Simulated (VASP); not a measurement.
Task: What does VASP with PBEsol GGA, VASP's PBE PAW potentials (set 64) give for Li (bcc)?

Result: 
| Item | Result |
|---|---|
| space group | Im-3m (229) |
| cell | a = b = c = 3.426 Å, α = β = γ = 90.00° |
| volume per atom | 20.11 Å^3/atom |
| band gap (over mesh and band path) | none (metal, semimetal or under 0.01 eV) |
| density | 0.57 g/cm³ |
Measured: a 3.449 Å at 0 K (computed value off by -0.7 %), as given by Gábor I. Csonka et al., Physical Review B (2009), arXiv:0903.4037 [low-temperature or extrapolated to 0 K; zero-point anharmonic expansion removed].

The compound is Li in the bcc structure. It was relaxed first, which changed the volume by -5 %. Symmetry was kept, so distortions that lower it aren't found.
